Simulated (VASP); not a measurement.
# A VASP study of ZrSi2W (PBEsol + D3): structure first, properties next

What structure does ZrSi2W take at this level, and what are its properties? The steps: rough relaxation of the start cell, relaxing cell and atoms (PBEsol + D3), density, ELF and potential (PBEsol + D3), bands along the symmetry lines (PBEsol + D3), total and projected DOS (PBEsol + D3), band structure (PBEsol + D3 + SOC), volume scan with PBEsol + D3, fit for PBEsol + D3 and band structure (PBEsol + D3) with a changed input. The cell is invented: it takes the structure of a Materials Project entry for ZrWC2 (space group 166 there), with some of its atoms replaced by other elements, volume scaled by an estimate. It may not be a known or stable phase.

Program: VASP 6.6.1. Level of theory: PBEsol with D3; plane waves and PAW (W, Zr_sv, Si), in the first sound run; inputs show where later runs differ. Results are calculated unless marked as measured.

Report form: the programs' logs are mostly left out.

The structure was built from a prototype and need not be the compound's stable phase.

### 1. The starting structure

Before any relaxation, the start is as follows. It takes space group R-3m (No. 166, trigonal). The conventional cell has a = 3.413 Å, b = 3.413 Å, c = 16.798 Å, α = 90.00°, β = 90.00°, γ = 120.00°. Nearest to W lie 6 Si at 2.36 Å. Nearest to Zr lie 6 Si at 2.48 Å. Si has 3 W at 2.36 Å and 3 Zr at 2.48 Å nearest. It derives from ZrWC2. It takes the structure of a Materials Project entry for ZrWC2 (space group 166 there), with some of its atoms replaced by other elements, volume scaled by an estimate. Farther neighbours are not listed.

Coordinates:

```
W Zr Si
1.0
     1.70647    0.98523    5.59928
    -1.70647    0.98523    5.59928
     0.00000   -1.97046    5.59928
W Zr Si
1 1 2
Direct
  0.50000 0.50000 0.50000
  0.00000 0.00000 0.00000
  0.24358 0.24358 0.24358
  0.75642 0.75642 0.75642
```

### 2. Rough relaxation of the start cell

The start is only an estimate, so a cheap relaxation brings it near a minimum before any careful run. PBEsol restores the gradient expansion of exchange and is tuned for the cells of solids. A dispersion term adds the long-range attraction that semilocal functionals lack. D3 makes the C6 coefficients depend on coordination; zero damping switches the term off at short range.

File INCAR:

```
SYSTEM = ZrSi2W
PREC = Normal
ENCUT = 400
EDIFF = 1E-05
NELM = 60
ISMEAR = -1
SIGMA = 0.05
LREAL = .FALSE.
ALGO = Fast
GGA = PS
IVDW = 11
NBANDS = 19
LORBIT = 11
LWAVE = .FALSE.
LCHARG = .FALSE.
KPAR = 2
IBRION = 2
NSW = 40
ISIF = 3
EDIFFG = -0.04
```

File POSCAR:

```
ZrSi2W
1.0
    1.7064670000      0.9852290000      5.5992830000
   -1.7064670000      0.9852290000      5.5992830000
    0.0000000000     -1.9704590000      5.5992830000
W Zr Si
1 1 2
Direct
    0.5000000000      0.5000000000      0.5000000000
    0.0000000000      0.0000000000      0.0000000000
    0.2435780000      0.2435780000      0.2435780000
    0.7564220000      0.7564220000      0.7564220000
```

File KPOINTS:

```
Automatic mesh
0
Gamma
6 6 6
0 0 0
```

PAW data sets: W, Zr_sv and Si (PBE family, release 64).

Launch:

```console
mpirun -np 2 vasp_std
```

It took 3.9 min on 2 MPI ranks of AMD EPYC 7R43, shared host; peak memory 0.32 GiB.

The k-mesh is coarse for a metal. In some ionic steps the electronic loop met its limit (NELM), so the energies of those steps, and differences from them, are uncertain. This relaxation is a rough one on cheap settings, only to bring the start near its minimum. The PAW data sets were made with PBE, which is usual practice but a small mismatch for other functionals. After so large a change of volume the plane waves of the start cell no longer fit, so the final stress carries a basis-set error. Dispersion corrections of this kind ignore metallic screening and tend to overbind metals. The data set W keeps the semicore shell frozen, which is cheaper and a little less accurate. The run keeps the 12 symmetry operations of its start, so it cannot find a distortion of lower symmetry.

Relaxation path:

| step | energy less that of the first step (eV) | largest force (eV/Å) | pressure (GPa) | volume (Å³) |
| --- | --- | --- | --- | --- |
| 1 | 0.0000 | 0.5345 | 39.64 | 56.48 |
| 2 | 1.4168 | 0.9740 | -27.02 | 90.13 |
| 3 | -1.0942 | 0.4737 | -2.93 | 67.87 |
| 4 | -1.1051 | 0.4148 | -0.42 | 66.86 |
| 5 | -1.1054 | 0.4017 | 0.14 | 66.64 |
| 6 | -1.1160 | 0.1480 | 0.06 | 66.78 |
| 7 | -1.1181 | 0.0129 | 0.01 | 66.88 |

| conventional cell, symmetrised | before | after | change |
| --- | --- | --- | --- |
| a (Å) | 3.413 | 3.625 | +6.2 % |
| b (Å) | 3.413 | 3.625 | +6.2 % |
| c (Å) | 16.798 | 17.625 | +4.9 % |
| volume (Å³/atom) | 14.12 | 16.72 | +18.4 % |

The atoms that moved most (Å, as changes of fractional coordinates times the final cell):

| atom | dx | dy | dz | length |
| --- | --- | --- | --- | --- |
| Si3 | 0.000 | 0.000 | -0.016 | 0.016 |
| Si4 | 0.000 | 0.000 | 0.016 | 0.016 |

The relaxed structure:

```xyz
4
Lattice="1.8127 1.0466 5.8750 -1.8127 1.0466 5.8750 0.0000 -2.0932 5.8750" Properties=species:S:1:pos:R:3 pbc="T T T"
W     0.0000    0.0000    8.8125
Zr    0.0000    0.0000    0.0000
Si    0.0000    0.0000    4.2768
Si    0.0000    0.0000   13.3482
```

Numbers from this step:

| Item | Value |
| --- | --- |
| electrons | 26 |
| bands | 19 |
| irreducible k-points | 32 |
| symmetry operations | 12 |
| free energy (TOTEN) | -36.19 eV |
| energy at zero smearing | -36.19 eV |
| Fermi energy | 9.067 eV |
| pressure | 0.01137 GPa |
| metallic, judged on the points sampled | yes |
| SCF cycles over all ionic steps | 119 |

It ends with a largest force of 0.013 eV/Å and a pressure of 0.01 GPa.

### 3. Relaxing cell and atoms (PBEsol + D3)

Properties are meant for the cell that this level of theory prefers, so cell and atoms are relaxed first (ISIF = 3) until forces and stress are small; EDIFFG sets the threshold.

File INCAR:

```
SYSTEM = ZrSi2W
PREC = Accurate
ENCUT = 400
EDIFF = 1E-06
NELM = 100
ISMEAR = -1
SIGMA = 0.05
LREAL = .FALSE.
ALGO = Normal
GGA = PS
IVDW = 11
NBANDS = 19
LORBIT = 11
LWAVE = .FALSE.
LCHARG = .FALSE.
KPAR = 2
IBRION = 2
NSW = 60
ISIF = 3
EDIFFG = -0.01
```

File POSCAR:

```
ZrSi2W
1.0
    1.8127429710      1.0465874517      5.8749781447
   -1.8127429710      1.0465874517      5.8749781447
    0.0000000000     -2.0931760151      5.8749781533
W Zr Si
1 1 2
Direct
    0.5000000000      0.5000000000      0.5000000000
    0.0000000000      0.0000000000      0.0000000000
    0.2426550129      0.2426550129      0.2426550130
    0.7573449871      0.7573449871      0.7573449870
```

File KPOINTS:

```
Automatic mesh
0
Gamma
7 7 7
0 0 0
```

Launch:

```console
mpirun -np 2 vasp_std
```

Wall time 4.9 min (2 MPI ranks); peak memory 0.52 GiB.

Step by step:

| step | energy less that of the first step (eV) | largest force (eV/Å) | pressure (GPa) | volume (Å³) |
| --- | --- | --- | --- | --- |
| 1 | 0.0000 | 0.1021 | 0.26 | 66.88 |
| 2 | -0.0008 | 0.0491 | -0.33 | 67.14 |
| 3 | -0.0008 | 0.0456 | -0.35 | 67.15 |
| 4 | -0.0012 | 0.0259 | 0.11 | 66.99 |
| 5 | -0.0012 | 0.0124 | 0.04 | 67.02 |
| 6 | -0.0012 | 0.0103 | 0.02 | 67.03 |
| 7 | -0.0013 | 0.0074 | -0.01 | 67.03 |
| 8 | -0.0013 | 0.0011 | -0.05 | 67.05 |

| conventional cell, symmetrised | before | after | change |
| --- | --- | --- | --- |
| a (Å) | 3.625 | 3.637 | +0.3 % |
| b (Å) | 3.625 | 3.637 | +0.3 % |
| c (Å) | 17.625 | 17.563 | -0.4 % |
| volume (Å³/atom) | 16.72 | 16.76 | +0.3 % |

Final coordinates:

```
W Zr Si
1.0
     1.81826    1.04977    5.85419
    -1.81826    1.04977    5.85419
     0.00000   -2.09955    5.85419
W Zr Si
1 1 2
Direct
  0.50000 0.50000 0.50000
  0.00000 0.00000 0.00000
  0.24214 0.24214 0.24214
  0.75786 0.75786 0.75786
```

This step gave:

| Item | Value |
| --- | --- |
| irreducible k-points | 44 |
| free energy (TOTEN) | -36.21 eV |
| energy at zero smearing | -36.20 eV |
| Fermi energy | 9.009 eV |
| pressure | -0.04597 GPa |
| SCF cycles over all ionic steps | 48 |

It ends with a largest force of 0.001 eV/Å and a pressure of -0.05 GPa.

### 4. Density, ELF and potential (PBEsol + D3)

A single point on the relaxed cell gives a clean self-consistent state, with density, ELF and potential written out.

INCAR, as its differences from that of step 3:

```diff
@@ -14,7 +14,5 @@
 LWAVE = .FALSE.
-LCHARG = .FALSE.
-KPAR = 2
-IBRION = 2
-NSW = 60
-ISIF = 3
-EDIFFG = -0.01
+LCHARG = .TRUE.
+ISIF = 2
+LELF = .TRUE.
+LVHAR = .TRUE.
```

File POSCAR:

```
ZrSi2W
1.0
    1.8182591658      1.0497722301      5.8541889799
   -1.8182591658      1.0497722301      5.8541889799
    0.0000000000     -2.0995455714      5.8541889878
W Zr Si
1 1 2
Direct
    0.5000000000      0.5000000000      0.5000000000
    0.0000000000      0.0000000000      0.0000000000
    0.2421426577      0.2421426577      0.2421426578
    0.7578573423      0.7578573423      0.7578573422
```

KPOINTS is that of step 3.

Launch:

```console
mpirun -np 2 vasp_std
```

Wall time 72 s (2 MPI ranks); peak memory 0.36 GiB.

This step gave:

| Property | Result |
| --- | --- |
| SCF cycles | 13 |
| bands | 20 |
| pressure | -0.04390 GPa |

Valence electrons inside each PAW sphere by angular momentum. Sphere charges, by row:

| atom | s (e) | p (e) | d (e) | tot (e) |
| --- | --- | --- | --- | --- |
| W1 | 0.588 | 0.565 | 4.33 | 5.483 |
| Zr2 | 2.154 | 5.98 | 1.77 | 9.904 |
| Si3 | 0.789 | 0.986 | 0 | 1.775 |
| Si4 | 0.789 | 0.986 | 0 | 1.775 |

Electrostatic potential energy in the ac plane of the conventional cell at fractional y = 0.000, with atoms of W and Zr and Si within 0.2 Å of it. With pseudopotentials it is smooth inside the atoms' cores, unlike the true potential.

Ten even steps from '_' (-67 eV) to '@' (3 eV), each cell a mean:
```
....--**%%@@@@@@@@@@##++::..
##%%%%@@@@@@@@@@@@@@@@@@%%%%
@@@@@@@@@@@@%%%%%%@@@@@@@@@@
@@@@@@@@@@%%%%%%%%%%@@@@@@@@
**##%%@@@@%%%%%%%%@@@@%%%%##
____--##%%@@@@@@@@@@%%**..__
--==**%%@@@@@@@@@@@@%%%%++--
@@@@@@@@@@%%%%%%%%@@@@@@@@@@
@@@@@@@@@@%%%%%%%%@@@@@@@@@@
@@@@@@@@@@@@%%%%@@@@@@@@@@@@
##%%%%@@@@@@@@@@@@@@@@%%%%%%
++++**##%%@@@@@@@@@@%%**++++
++++**##%%@@@@@@@@@@%%##**++
%%%%@@@@@@@@@@%%@@@@@@@@%%%%
@@@@@@@@@@@@%%%%@@@@@@@@@@@@
@@@@@@@@@@%%%%%%%%@@@@@@@@@@
@@@@@@@@@@%%%%%%%%@@@@@@@@@@
..::++%%@@@@@@@@@@@@%%##--..
__..==##@@@@@@@@@@@@%%**::__
%%%%@@@@@@%%%%%%%%%%@@@@%%%%
@@@@@@@@@@%%%%%%%%%%@@@@@@@@
@@@@@@@@@@@@%%%%%%@@@@@@@@@@
**####%%@@@@@@@@@@@@@@%%##**
____::++%%@@@@@@@@@@##==..__
```
Columns run along a (3.6 Å; values clipped at the 3rd and 97th percentile), rows up along c (17.6 Å), edges of the conventional cell, whose origin can differ from the input's. Atoms in or near the plane, at fractional coordinates: W at (0.00, 0.50), Zr at (0.00, 0.00), Si at (0.00, 0.24), Si at (0.00, 0.76).

Valence density in the ac plane of the conventional cell at fractional y = 0.000, with atoms of W and Zr and Si within 0.2 Å of it. It is the smooth field of the valence electrons, not physical close to the nuclei.

Values in e/Å³, 24 rows by 14 columns, each cell a mean:
```
3.8 3.2 1.9 0.8 0.3 0.2 0.2 0.2 0.2 0.2 0.4 1.1 2.4 3.5
0.4 0.3 0.3 0.2 0.2 0.3 0.3 0.3 0.3 0.3 0.2 0.2 0.3 0.4
0.1 0.1 0.1 0.2 0.3 0.4 0.4 0.4 0.4 0.3 0.2 0.2 0.1 0.1
0.1 0.2 0.2 0.2 0.3 0.3 0.4 0.4 0.4 0.3 0.2 0.2 0.2 0.2
0.3 0.4 0.4 0.3 0.3 0.3 0.3 0.3 0.3 0.3 0.3 0.4 0.4 0.3
0.0 0.2 0.4 0.4 0.4 0.3 0.2 0.2 0.2 0.3 0.4 0.4 0.3 0.1
0.3 0.4 0.4 0.4 0.3 0.2 0.2 0.2 0.2 0.2 0.3 0.4 0.4 0.3
0.3 0.2 0.2 0.2 0.2 0.3 0.3 0.3 0.3 0.2 0.2 0.2 0.2 0.3
0.1 0.1 0.1 0.2 0.2 0.3 0.4 0.4 0.3 0.2 0.2 0.1 0.1 0.1
0.1 0.1 0.2 0.2 0.2 0.3 0.3 0.3 0.3 0.3 0.2 0.2 0.2 0.1
0.4 0.4 0.3 0.3 0.3 0.3 0.3 0.3 0.3 0.3 0.3 0.3 0.4 0.4
0.8 0.7 0.6 0.5 0.3 0.3 0.2 0.2 0.3 0.3 0.4 0.5 0.6 0.7
0.7 0.6 0.6 0.5 0.3 0.3 0.3 0.3 0.3 0.3 0.4 0.5 0.6 0.7
0.3 0.3 0.3 0.3 0.3 0.3 0.3 0.3 0.3 0.3 0.3 0.3 0.3 0.3
0.1 0.1 0.1 0.2 0.2 0.3 0.3 0.3 0.3 0.3 0.2 0.2 0.1 0.1
0.1 0.1 0.1 0.2 0.2 0.3 0.4 0.4 0.4 0.3 0.2 0.1 0.1 0.1
0.3 0.3 0.3 0.3 0.2 0.2 0.3 0.3 0.3 0.2 0.2 0.3 0.3 0.3
0.2 0.3 0.4 0.4 0.3 0.2 0.2 0.2 0.2 0.3 0.3 0.4 0.4 0.3
0.1 0.2 0.4 0.4 0.4 0.3 0.2 0.2 0.2 0.3 0.4 0.4 0.3 0.2
0.3 0.3 0.3 0.3 0.3 0.3 0.3 0.3 0.3 0.3 0.3 0.3 0.3 0.3
0.1 0.1 0.2 0.2 0.3 0.3 0.4 0.4 0.4 0.3 0.2 0.2 0.1 0.1
0.1 0.1 0.2 0.2 0.3 0.3 0.4 0.4 0.4 0.3 0.2 0.2 0.1 0.1
0.8 0.6 0.4 0.3 0.2 0.3 0.3 0.3 0.3 0.2 0.3 0.3 0.5 0.7
4.7 4.0 2.4 1.0 0.4 0.2 0.2 0.2 0.2 0.2 0.5 1.4 3.1 4.3
```
Columns run along a (3.6 Å), rows up along c (17.6 Å), edges of the conventional cell, whose origin can differ from the input's. Atoms in or near the plane, at fractional coordinates: W at (0.00, 0.50), Zr at (0.00, 0.00), Si at (0.00, 0.24), Si at (0.00, 0.76).

ELF in the ac plane of the conventional cell at fractional y = 0.000, with atoms of W and Zr and Si within 0.2 Å of it. It is the smooth field of the valence electrons, not physical close to the nuclei.

Ten even steps from '_' (0.01) to '@' (0.77), each cell a mean:
```
@@@@%%++::--++++==::--**@@@@
::::::--++##%%@@%%##++--::::
....--++##%%%%%%%%%%**==::..
----====================----
**##%%##**==::::--==**######
..--##@@@@##++++**%%@@%%++::
####%%%%##==::::--++##@@%%##
%%%%**==::....::..::--++##%%
----::::::::------::::::::--
----==++**##########**++==--
..::--++##%%%%%%%%%%**++--::
____..::--++******==--..____
____..--==**####**++--::..__
::::==**##%%%%%%%%%%##++--::
::--====++++******++++==----
==----::..::::--::::::::--==
@@@@%%++--::......::==**%%@@
++**%%@@##++----==**%%%%##++
::==##@@%%**++==++##@@%%**--
****##**++--::::::==++####**
::::--====++++++++++====--::
....--++##%%@@@@@@%%##==::..
====----==**%%%%##**==----==
@@@@@@**::::==++--::--##@@@@
```
Columns run along a (3.6 Å), rows up along c (17.6 Å), edges of the conventional cell, whose origin can differ from the input's. Atoms in or near the plane, at fractional coordinates: W at (0.00, 0.50), Zr at (0.00, 0.00), Si at (0.00, 0.24), Si at (0.00, 0.76).

In this run the pressure is -0.04 GPa, small enough to go on; single stress components reach 0.04 GPa.

### 5. Bands along the symmetry lines (PBEsol + D3)

The mesh alone shows little of the dispersion and can miss band extrema, so KPOINTS_OPT adds a path through the symmetry points after the self-consistent cycle.

File INCAR:

```
SYSTEM = ZrSi2W
PREC = Accurate
ENCUT = 400
EDIFF = 1E-06
NELM = 100
ISMEAR = -1
SIGMA = 0.05
LREAL = .FALSE.
ALGO = Normal
GGA = PS
IVDW = 11
NBANDS = 27
LORBIT = 11
LWAVE = .FALSE.
LCHARG = .FALSE.
KPAR = 2
```

POSCAR is that of step 4.

KPOINTS is that of step 4.

File KPOINTS_OPT:

```
Line mode
16
Line-mode
Reciprocal
  0.00000000   0.00000000   0.00000000 GAMMA
  0.50000000   0.00000000   0.00000000 L

  0.50000000   0.00000000   0.00000000 L
  0.50000000   0.18810375  -0.18810375 B1

  0.81189625   0.50000000   0.18810375 B
  0.50000000   0.50000000   0.50000000 Z

  0.50000000   0.50000000   0.50000000 Z
  0.00000000   0.00000000   0.00000000 GAMMA

  0.00000000   0.00000000   0.00000000 GAMMA
  0.34405187   0.00000000  -0.34405187 X

  0.65594813   0.34405187   0.00000000 Q
  0.50000000   0.50000000   0.00000000 F

  0.50000000   0.50000000   0.00000000 F
  0.65594813   0.65594813   0.18810375 P1

  0.65594813   0.65594813   0.18810375 P1
  0.50000000   0.50000000   0.50000000 Z

  0.50000000   0.00000000   0.00000000 L
  0.81189625   0.34405187   0.34405187 P
```

Launch:

```console
mpirun -np 2 vasp_std
```

The job ended after 4.8 min (2 MPI ranks; peak memory 0.53 GiB).

Spin-orbit coupling is off here; it can split and shift levels that hold much weight on W and Zr by tenths of an eV or more.

This step gave:

| Quantity | Value |
| --- | --- |
| SCF cycles | 14 |
| bands | 27 |
| pressure | -0.04862 GPa |

Electronic bands along the path, in eV, zero at the Fermi level; # counts the bands kept in this run:

| point | #6 | #7 | #8 | #9 | #10 | #11 | #12 | #13 |
| --- | --- | --- | --- | --- | --- | --- | --- | --- |
| Γ | -1.43 | -1.43 | -1.08 | -0.22 | -0.22 | 2.02 | 2.02 | 2.45 |
| 0.53 of the way | -3.07 | -2.23 | -1.87 | -0.58 | 0.22 | 0.94 | 1.71 | 2.57 |
| L | -3.25 | -2.83 | -1.88 | -0.08 | 0.61 | 0.62 | 0.84 | 3.02 |
| 0.47 of the way | -3.18 | -2.86 | -2.47 | 0.26 | 0.72 | 0.91 | 1.51 | 3.07 |
| B1 | -3.10 | -2.46 | -2.39 | -0.57 | 0.92 | 1.07 | 2.21 | 2.37 |
| jump to B | -3.10 | -2.46 | -2.39 | -0.57 | 0.92 | 1.07 | 2.21 | 2.37 |
| 0.47 of the way | -2.95 | -2.76 | -1.54 | -0.83 | 0.29 | 1.13 | 1.44 | 2.51 |
| Z | -2.56 | -1.42 | -1.42 | -0.89 | -0.89 | 0.84 | 0.84 | 1.67 |
| 0.47 of the way | -1.67 | -1.25 | -1.25 | -0.86 | -0.86 | 1.37 | 1.37 | 1.99 |
| Γ | -1.43 | -1.43 | -1.08 | -0.22 | -0.22 | 2.02 | 2.02 | 2.45 |
| 0.53 of the way | -3.00 | -2.78 | -2.27 | -0.42 | 0.48 | 1.63 | 1.67 | 2.36 |
| X | -3.10 | -2.60 | -2.33 | -0.56 | 0.93 | 1.18 | 2.20 | 2.40 |
| jump to Q | -3.10 | -2.60 | -2.33 | -0.56 | 0.93 | 1.18 | 2.20 | 2.40 |
| 0.47 of the way | -3.19 | -2.74 | -1.36 | -0.77 | 0.89 | 0.93 | 2.16 | 2.73 |
| F | -3.38 | -2.78 | -0.18 | 0.17 | 0.28 | 0.77 | 1.41 | 2.03 |
| 0.47 of the way | -3.37 | -2.79 | -0.31 | 0.10 | 0.30 | 0.79 | 1.51 | 1.99 |
| P1 | -3.30 | -2.85 | -0.62 | -0.05 | 0.34 | 0.83 | 1.79 | 1.82 |
| 0.53 of the way | -2.97 | -2.44 | -1.67 | -0.71 | 0.06 | 0.88 | 1.26 | 2.93 |
| Z | -2.56 | -1.42 | -1.42 | -0.89 | -0.89 | 0.84 | 0.84 | 1.67 |
| jump to L | -3.25 | -2.83 | -1.88 | -0.08 | 0.61 | 0.62 | 0.84 | 3.02 |
| 0.47 of the way | -3.10 | -3.03 | -1.49 | -0.20 | 0.55 | 0.83 | 1.05 | 2.74 |
| P | -3.30 | -2.85 | -0.62 | -0.05 | 0.34 | 0.83 | 1.79 | 1.82 |

Of the projections kept (W, Zr, Si), the largest for each band there, as a share of the weight inside these atoms' spheres; weight between the spheres isn't counted:

| point | #6 | #7 | #8 | #9 | #10 | #11 | #12 | #13 |
| --- | --- | --- | --- | --- | --- | --- | --- | --- |
| Γ | W 0.80 | W 0.80 | W 0.62 | Zr 0.67 | Zr 0.67 | Zr 0.71 | Zr 0.71 | Si 0.85 |
| L | Zr 0.54 | W 0.77 | Zr 0.52 | W 0.74 | W 1.00 | Zr 0.75 | W 0.98 | Zr 0.98 |
| B1 | Zr 0.37 | W 0.49 | W 0.39 | W 0.87 | W 0.62 | W 0.81 | Zr 0.77 | Zr 0.51 |
| B | Zr 0.37 | W 0.49 | W 0.39 | W 0.87 | W 0.62 | W 0.81 | Zr 0.77 | Zr 0.51 |
| Z | Zr 0.61 | Zr 0.73 | Zr 0.73 | W 0.99 | W 0.99 | Zr 0.97 | Zr 0.97 | W 0.62 |
| Γ | W 0.80 | W 0.80 | W 0.62 | Zr 0.67 | Zr 0.67 | Zr 0.71 | Zr 0.71 | Si 0.85 |

There is no gap at this level.

### 6. Total and projected DOS (PBEsol + D3)

Here the states are counted by energy and projected on the atoms. The mesh is finer than in the run before.

INCAR, as its differences from that of step 5:

```diff
@@ -5,3 +5,3 @@
 NELM = 100
-ISMEAR = -1
+ISMEAR = -5
 SIGMA = 0.05
@@ -16 +16,2 @@
 KPAR = 2
+NEDOS = 2001
```

POSCAR is that of step 5.

File KPOINTS:

```
Automatic mesh
0
Gamma
11 11 11
0 0 0
```

Launch:

```console
mpirun -np 2 vasp_std
```

The job ended after 4.2 min (2 MPI ranks; peak memory 0.68 GiB).

With tetrahedra the forces and stress of a metal are not exact derivatives of the energy.

Numbers from this step:

| Property | Result |
| --- | --- |
| irreducible k-points | 146 |
| free energy (TOTEN) | -36.19 eV |
| Fermi energy | 9.021 eV |
| pressure | -0.1057 GPa |
| DOS at the Fermi level, one point of the energy grid | 1.953 states/eV/cell |

The density of states has structure finer than the step of the table below, so its rows give means over 1 eV, whole bins alone (the curve runs from -12.0 to 5.28 eV). Peaks (eV: height): total -3.2: 10.9, 0.9: 5.95, 2.4: 5.25, 3.4: 4.91; W d -3.6: 1.47, -3.2: 2.75, -2.9: 1.56, 0.7: 2.84; Zr d -3.2: 1.28, 1.9: 1.66, 2.4: 1.66, 3.4: 2.29; Si p -4.1: 0.667, -3.2: 1.62, -2.9: 0.716, 3.7: 0.643; Si s -7.9: 1.72.

States under -12.0 eV and over 5.3 eV are left out. The density of states by energy, zero at the Fermi level; means over each step; values in states/eV/cell:

| energy (eV) | total | W d | Zr d | Si p | Si s |
| --- | --- | --- | --- | --- | --- |
| -11 | 0.215 | 0.00113 | 3.3e-4 | 0.00238 | 0.0614 |
| -10 | 0.502 | 0.00555 | 0.00341 | 0.00857 | 0.148 |
| -9 | 0.974 | 0.0643 | 0.0229 | 0.0148 | 0.322 |
| -8 | 2.28 | 0.258 | 0.0733 | 0.0141 | 0.875 |
| -7 | 0.0397 | 0.00198 | 6.4e-4 | 2.0e-4 | 0.0160 |
| -6 | 0.367 | 0.0574 | 0.0154 | 0.0516 | 0.0136 |
| -5 | 1.69 | 0.353 | 0.0760 | 0.248 | 0.0529 |
| -4 | 3.13 | 0.819 | 0.213 | 0.457 | 0.0476 |
| -3 | 4.21 | 1.37 | 0.533 | 0.633 | 0.0166 |
| -2 | 2.09 | 0.498 | 0.441 | 0.298 | 0.0106 |
| -1 | 1.45 | 0.502 | 0.254 | 0.146 | 0.00521 |
| 0 | 2.12 | 0.825 | 0.380 | 0.158 | 0.00965 |
| 1 | 3.33 | 1.45 | 0.708 | 0.162 | 0.0182 |
| 2 | 3.31 | 0.835 | 1.23 | 0.158 | 0.0546 |
| 3 | 3.10 | 0.518 | 1.17 | 0.280 | 0.0561 |
| 4 | 2.70 | 0.353 | 0.840 | 0.354 | 0.0450 |

The finer mesh and the other smearing move the Fermi level by +0.01 eV from the 7×7×7 run, a small shift, which tests the Fermi level alone. Of the states within 0.3 eV of the Fermi level, the largest shares in the PAW spheres are W d 39 %, Zr d 16 % and Si p 8 %. The rest lies in smaller channels or between the spheres.

(Continued in part 2 of 2.)

[Lines on the potential files, build, host, timing and source positions are cut from VASP's logs without a mark.]

[Logs are printed without paths, hosts, clocks, repeated set-up lines and the standing remarks that a program may print on its own settings, such as how far it seeks lower states.]

[Hosts, paths, dates, database ids (printed as entryN), source tags and the programs' standing remarks are cut or masked in the printed files.]

[A measured line is paired with the nearest computed mode of its activity, which favours agreement.]

[In band tables of VASP the shares of atoms and orbitals are scaled to a sum of 1 inside the atoms' spheres.]
